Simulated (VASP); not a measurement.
# MgPt3 in VASP: reference runs

Reference runs on MgPt3: the cell as given.

Program: VASP 6.6.1. These are calculated values, not measurements. Logs are shortened: lines on timing, memory, paths and dates and some standing lists are left out, and cuts for length are marked.

### Step 1. The cell of the first run

The cell holds a slab with vacuum, 12 atoms: a = 3.880 Å, b = 3.880 Å, c = 24.300 Å, α = 90.00°, β = 90.00°, γ = 90.00°.

### Step 2. Single point, PBE (the (0 0 1) slab of MgPt3, cut from the database cell, not relaxed)

Input file INCAR:

```
SYSTEM = MgPt3
PREC     = Accurate       ! precision mode
ENCUT    = 520            ! plane-wave cutoff, eV
EDIFF    = 1E-7           ! SCF threshold, eV
ISMEAR   = -1             ! smearing method
SIGMA    = 0.05           ! smearing width, eV
LREAL    = .FALSE.        ! projectors in reciprocal space
LASPH    = .TRUE.         ! aspherical terms in the spheres
NELM     = 100            ! most SCF steps
ALGO     = Normal         ! electronic algorithm
ISIF     = 2              ! what is computed and relaxed
LWAVE    = .FALSE.        ! write WAVECAR
LCHARG   = .FALSE.        ! write CHGCAR
LDIPOL   = .TRUE.       
IDIPOL   = 3            
DIPOL    = 0.5 0.5 0.500
GGA      = PE             ! functional
NBANDS   = 60             ! bands
```

Input file KPOINTS:

```
regular mesh
0
G
  7 7 1
  0 0 0
```

Input file POSCAR:

```
MgPt3
1.0
    3.8800000000      0.0000000000      0.0000000000
    0.0000000000      3.8800000000      0.0000000000
    0.0000000000      0.0000000000     24.3000000000
Pt Mg
9 3
Direct
    0.0000000000      0.5000000000      0.3086419753
    0.5000000000      0.0000000000      0.3086419753
    0.5000000000      0.5000000000      0.3851851852
    0.0000000000      0.5000000000      0.4617283951
    0.5000000000      0.0000000000      0.4617283951
    0.5000000000      0.5000000000      0.5382716049
    0.0000000000      0.5000000000      0.6148148148
    0.5000000000      0.0000000000      0.6148148148
    0.5000000000      0.5000000000      0.6913580247
    0.0000000000      0.0000000000      0.3851851852
    0.0000000000      0.0000000000      0.5382716049
    0.0000000000      0.0000000000      0.6913580247
```

Potentials or basis: VASP PAW PBE potentials, release 64 (Pt, Mg).

Command:

```
> cat potpaw_PBE.64/Pt/POTCAR potpaw_PBE.64/Mg/POTCAR > POTCAR
> mpirun -np 1 vasp_std > vasp.out
```

OUTCAR:

```text
SYSTEM = MgPt3
   PREC = Accurate
   ENCUT = 520
   EDIFF = 1E-7
   ISMEAR = -1
   LREAL = .FALSE.
   LASPH = .TRUE.
   NELM = 100
   ISIF = 2
   GGA = PE

 ion  position               nearest neighbor table
   1  0.000  0.500  0.309-   3 2.69  10 2.69  10 2.69   3 2.69   2 2.74   2 2.74   2 2.74   2 2.74

   2  0.500  0.000  0.309-   3 2.69  10 2.69   3 2.69  10 2.69   1 2.74   1 2.74   1 2.74   1 2.74

   3  0.500  0.500  0.385-   1 2.69   2 2.69   4 2.69   5 2.69   2 2.69   5 2.69   1 2.69   4 2.69
                            10 2.74  10 2.74  10 2.74  10 2.74
   4  0.000  0.500  0.462-   6 2.69  11 2.69  11 2.69   6 2.69  10 2.69  10 2.69   3 2.69   3 2.69
                             5 2.74   5 2.74   5 2.74   5 2.74
   5  0.500  0.000  0.462-   6 2.69  11 2.69   6 2.69  11 2.69   3 2.69  10 2.69  10 2.69   3 2.69
                             4 2.74   4 2.74   4 2.74   4 2.74
   6  0.500  0.500  0.538-   4 2.69   5 2.69   5 2.69   4 2.69   7 2.69   8 2.69   8 2.69   7 2.69
                            11 2.74  11 2.74  11 2.74  11 2.74
   7  0.000  0.500  0.615-   6 2.69   9 2.69  11 2.69  12 2.69  11 2.69  12 2.69   6 2.69   9 2.69
                             8 2.74   8 2.74   8 2.74   8 2.74
   8  0.500  0.000  0.615-   6 2.69   9 2.69  11 2.69  12 2.69   6 2.69   9 2.69  11 2.69  12 2.69
                             7 2.74   7 2.74   7 2.74   7 2.74
   9  0.500  0.500  0.691-   7 2.69   8 2.69   8 2.69   7 2.69  12 2.74  12 2.74  12 2.74  12 2.74

  10  0.000  0.000  0.385-   1 2.69   2 2.69   4 2.69   5 2.69   1 2.69   4 2.69   2 2.69   5 2.69
                             3 2.74   3 2.74   3 2.74   3 2.74
  11  0.000  0.000  0.538-   4 2.69   5 2.69   4 2.69   5 2.69   7 2.69   7 2.69   8 2.69   8 2.69
                             6 2.74   6 2.74   6 2.74   6 2.74
  12  0.000  0.000  0.691-   7 2.69   8 2.69   7 2.69   8 2.69   9 2.74   9 2.74   9 2.74   9 2.74

  LATTYP: Found a simple tetragonal cell.
 ALAT       =     3.8800000000
 C/A-ratio  =     6.2628865979

  Lattice vectors:

 A1 = (   3.8800000000,   0.0000000000,   0.0000000000)
 A2 = (   0.0000000000,   3.8800000000,   0.0000000000)
 A3 = (   0.0000000000,   0.0000000000,  24.3000000000)

Analysis of symmetry for initial positions (statically):
=====================================================================
 Subroutine PRICEL returns:
 Original cell was already a primitive cell.

 Routine SETGRP: Setting up the symmetry group for a
 simple tetragonal supercell.

 Subroutine GETGRP returns: Found  8 space group operations
 (whereof  8 operations were pure point group operations)
 out of a pool of 16 trial point group operations.

The static configuration has the point symmetry C_4v.

Analysis of symmetry for dynamics (positions and initial velocities):
=====================================================================
 Subroutine PRICEL returns:
 Original cell was already a primitive cell.

 Routine SETGRP: Setting up the symmetry group for a
 simple tetragonal supercell.

 Subroutine GETGRP returns: Found  8 space group operations
 (whereof  8 operations were pure point group operations)
 out of a pool of 16 trial point group operations.

The dynamic configuration has the point symmetry C_4v.

 Subroutine INISYM returns: Found  8 space group operations
 (whereof  8 operations are pure point group operations),
 and found     1 'primitive' translations

----------------------------------------------------------------------------------------

                                     Primitive cell

  volume of cell :     365.8219

  direct lattice vectors                    reciprocal lattice vectors
     3.880000000  0.000000000  0.000000000     0.257731959  0.000000000  0.000000000
     0.000000000  3.880000000  0.000000000     0.000000000  0.257731959  0.000000000
     0.000000000  0.000000000 24.300000000     0.000000000  0.000000000  0.041152263

  length of vectors
     3.880000000  3.880000000 24.300000000     0.257731959  0.257731959  0.041152263

  position of ions in fractional coordinates (direct lattice)
     0.000000000  0.500000000  0.308641975
     0.500000000  0.000000000  0.308641975
     0.500000000  0.500000000  0.385185185
     0.000000000  0.500000000  0.461728395
     0.500000000  0.000000000  0.461728395
     0.500000000  0.500000000  0.538271605
     0.000000000  0.500000000  0.614814815
     0.500000000  0.000000000  0.614814815
     0.500000000  0.500000000  0.691358025
     0.000000000  0.000000000  0.385185185
     0.000000000  0.000000000  0.538271605
[... 41 lines left out ...]
 Found     10 irreducible k-points:

 Following reciprocal coordinates:
            Coordinates               Weight
  0.000000  0.000000  0.000000      1.000000
  0.142857  0.000000  0.000000      4.000000
  0.285714  0.000000  0.000000      4.000000
  0.428571  0.000000  0.000000      4.000000
  0.142857  0.142857  0.000000      4.000000
  0.285714  0.142857  0.000000      8.000000
  0.428571  0.142857  0.000000      8.000000
  0.285714  0.285714  0.000000      4.000000
  0.428571  0.285714  0.000000      8.000000
  0.428571  0.428571  0.000000      4.000000
   k-points           NKPTS =     10   k-points in BZ     NKDIM =     10   number of bands    NBANDS=     60
   number of dos      NEDOS =    301   number of ions     NIONS =     12
   total plane-waves  NPLWV = 172800
   dimension x,y,z NGX =    30 NGY =   30 NGZ =  192
   dimension x,y,z NGXF=    60 NGYF=   60 NGZF=  384
   ions per type =               9   3
   NGX,Y,Z   is equivalent  to a cutoff of  12.85, 12.85, 13.14 a.u.
   NGXF,Y,Z  is equivalent  to a cutoff of  25.71, 25.71, 26.27 a.u.
 SYSTEM =  MgPt3
   PREC   = accura    normal or accurate (medium, high low for compatibility)
   ISTART =      0    job   : 0-new  1-cont  2-samecut
   ICHARG =      2    charge: 1-file 2-atom 10-const
   ISPIN  =      1    spin polarized calculation?
   LNONCOLLINEAR =      F non collinear calculations
   LSORBIT =      F    spin-orbit coupling
   LASPH  =      T    aspherical Exc in radial PAW
   ENCUT  =  520.0 eV  38.22 Ry    6.18 a.u.   7.21  7.21 45.18*2*pi/ulx,y,z
   NELM   =    100;   NELMIN=  2; NELMDL= -5     # of ELM steps
   EDIFF  = 0.1E-06   stopping-criterion for ELM
   LREAL  =      F    real-space projection
   EDIFFG = 0.1E-05   stopping-criterion for IOM
   NSW    =      0    number of steps for IOM
   IBRION =     -1    ionic relax: 0-MD 1-quasi-New 2-CG
   NFREE  =      0    steps in history (QN), initial steepest desc. (CG)
   ISIF   =      2    stress and relaxation
   ISYM   =      2    0-nonsym 1-usesym 2-fastsym
   POTIM  = 0.5000    time-step for ionic-motion
   TEBEG  =    0.0;   TEEND  =   0.0 temperature during run
   PSTRESS=    0.0 pullay stress
   NELECT =      96.0000    total number of electrons
   NUPDOWN=      -1.0000    fix difference up-down
   EMIN   =  10.00;   EMAX   =-10.00  energy-range for DOS
   EFERMI =   0.00;   METHOD = LEGACY
   ISMEAR =    -1;   SIGMA  =   0.05  broadening in eV -4-tet -1-fermi 0-gaus
   EFERMI_NEDOS =   21; number of points for ismear=-14 and -15
   IALGO  =     38    algorithm
   IMIX   =      4    mixing-type and parameters
     AMIX     =   0.40;   BMIX     =  1.00
     AMIX_MAG =   1.60;   BMIX_MAG =  1.00
  volume/ion in A,a.u.               =      30.49       205.72
  Fermi-wavevector in a.u.,A,eV,Ry     =   1.048114  1.980649 14.946594  1.098544
  Thomas-Fermi vector in A             =   2.183023
   LORBIT       =      0    0 simple, 1 ext, 2 COOP (PROOUT), +10 PAW based schemes
   GGA     = PE    functional components
   LHFCALC =     F    Hartree Fock is set to
   AEXX    =    0.0000 exact exchange contribution
   IVDW    =     0    specifies the selected vdW correction
   LEPSILON=     F    determine dielectric tensor
   LRPA    =     F    only Hartree local field effects (RPA)
 non-spin polarized calculation
  energy-cutoff  :      520.00
  volume of cell :      365.82
 maximum number of plane-waves:      9884
 NGX is ok and might be reduce to    30
   NGX = 15   NGY = 15   NGZ = 91

 dipolmoment           0.000000      0.000000      0.004858 electrons x Angstroem

 number of electron      95.9999987 magnetization

 dipolmoment           0.000000      0.000000     -0.051868 electrons x Angstroem

 Free energy of the ion-electron system (eV)
  ---------------------------------------------------
  ext. energy  EPLUGINS =         0.00000000
  ---------------------------------------------------
  free energy    TOTEN  =       -62.30810059 eV

  energy without entropy =      -62.23369096  energy(sigma->0) =      -62.27089577

 E-fermi :   2.1062     XC(G=0):  -6.8052

 val. band max:        2.0969647043   @ k =   0.1429   0.0000   0.0000
 cond. band min:       2.1614263851   @ k =   0.1429   0.0000   0.0000
 fundamental gap:      0.0644616808
 Fermi energy:         2.1062353301

 k-point     1 :       0.0000    0.0000    0.0000
  band No.  band energies     occupation
      1      -7.7280      2.00000
      2      -6.7197      2.00000
      3      -5.4050      2.00000
      4      -5.0623      2.00000
      5      -4.3532      2.00000
      6      -3.9892      2.00000
[... 619 lines left out ...]
     59       6.5287      0.00000
     60       6.5753      0.00000

------------------------ aborting loop because EDIFF is reached ----------------------------------------

 vacuum level on the upper side and lower side of the slab       (xc-potential included)        -0.417         0.214

  FORCE on cell =-STRESS in cart. coord.  units (eV):
  Direction    XX          YY          ZZ          XY          YZ          ZX
  --------------------------------------------------------------------------------------
  -------------------------------------------------------------------------------------
  Total       15.2584931     15.2584931     22.2554555      0.0000000      0.0000000      0.0000000
  in kB       66.8270826     66.8270826     97.4714315      0.0000000      0.0000000      0.0000000
  external PRESSURE =      77.0418656 kB  Pullay stress =       0.0000000 kB

 VOLUME and BASIS-vectors are now :
 -----------------------------------------------------------------------------
  energy-cutoff  :      520.00
  volume of cell :      365.82
      direct lattice vectors                 reciprocal lattice vectors
     3.880000000  0.000000000  0.000000000     0.257731959  0.000000000  0.000000000
     0.000000000  3.880000000  0.000000000     0.000000000  0.257731959  0.000000000
     0.000000000  0.000000000 24.300000000     0.000000000  0.000000000  0.041152263

 POSITION                                       TOTAL-FORCE (eV/Angst)
 -----------------------------------------------------------------------------------
      0.00000      1.94000      7.50000        -0.000000     -0.000000     -0.850423
      1.94000      0.00000      7.50000        -0.000000     -0.000000     -0.850423
      1.94000      1.94000      9.36000         0.000000     -0.000000     -0.551068
      0.00000      1.94000     11.22000        -0.000000     -0.000000      0.020850
      1.94000      0.00000     11.22000        -0.000000     -0.000000      0.020850
      1.94000      1.94000     13.08000        -0.000000      0.000000     -0.196282
      0.00000      1.94000     14.94000        -0.000000     -0.000000      0.180623
      1.94000      0.00000     14.94000        -0.000000     -0.000000      0.180623
      1.94000      1.94000     16.80000        -0.000000     -0.000000      1.155982
      0.00000      0.00000      9.36000        -0.000000     -0.000000     -0.396369
      0.00000      0.00000     13.08000        -0.000000     -0.000000      0.089472
      0.00000      0.00000     16.80000        -0.000000     -0.000000      1.196163
 -----------------------------------------------------------------------------------
    total drift:                                0.000000     -0.000000     -0.000031

  FREE ENERGIE OF THE ION-ELECTRON SYSTEM (eV)
  ---------------------------------------------------
  free  energy   TOTEN  =       -62.3081005889 eV

  energy  without entropy=      -62.2336909555  energy(sigma->0) =      -62.27089577

 vacuum level on the upper side and lower side of the slab         6.711         7.351
```

Run time: 7.6 min. Hardware: 1 thread of Intel Xeon 6975P-C (Granite Rapids), shared host; peak memory 0.49 GiB.

Results:

* Free energy: -62.3081 eV
* Largest force: 1.196 eV/Å
* Band gap on the k mesh: none (metal or under the smearing width)

Forces in eV/Å, atoms in the order of the input:
```
Pt   0.000  0.000 -0.850
Pt   0.000  0.000 -0.850
Pt   0.000  0.000 -0.551
Pt   0.000  0.000  0.021
Pt   0.000  0.000  0.021
Pt   0.000  0.000 -0.196
Pt   0.000  0.000  0.181
Pt   0.000  0.000  0.181
Pt   0.000  0.000  1.156
Mg   0.000  0.000 -0.396
Mg   0.000  0.000  0.089
Mg   0.000  0.000  1.196
```

Spin-orbit coupling is left out, which matters for the levels of Pt.
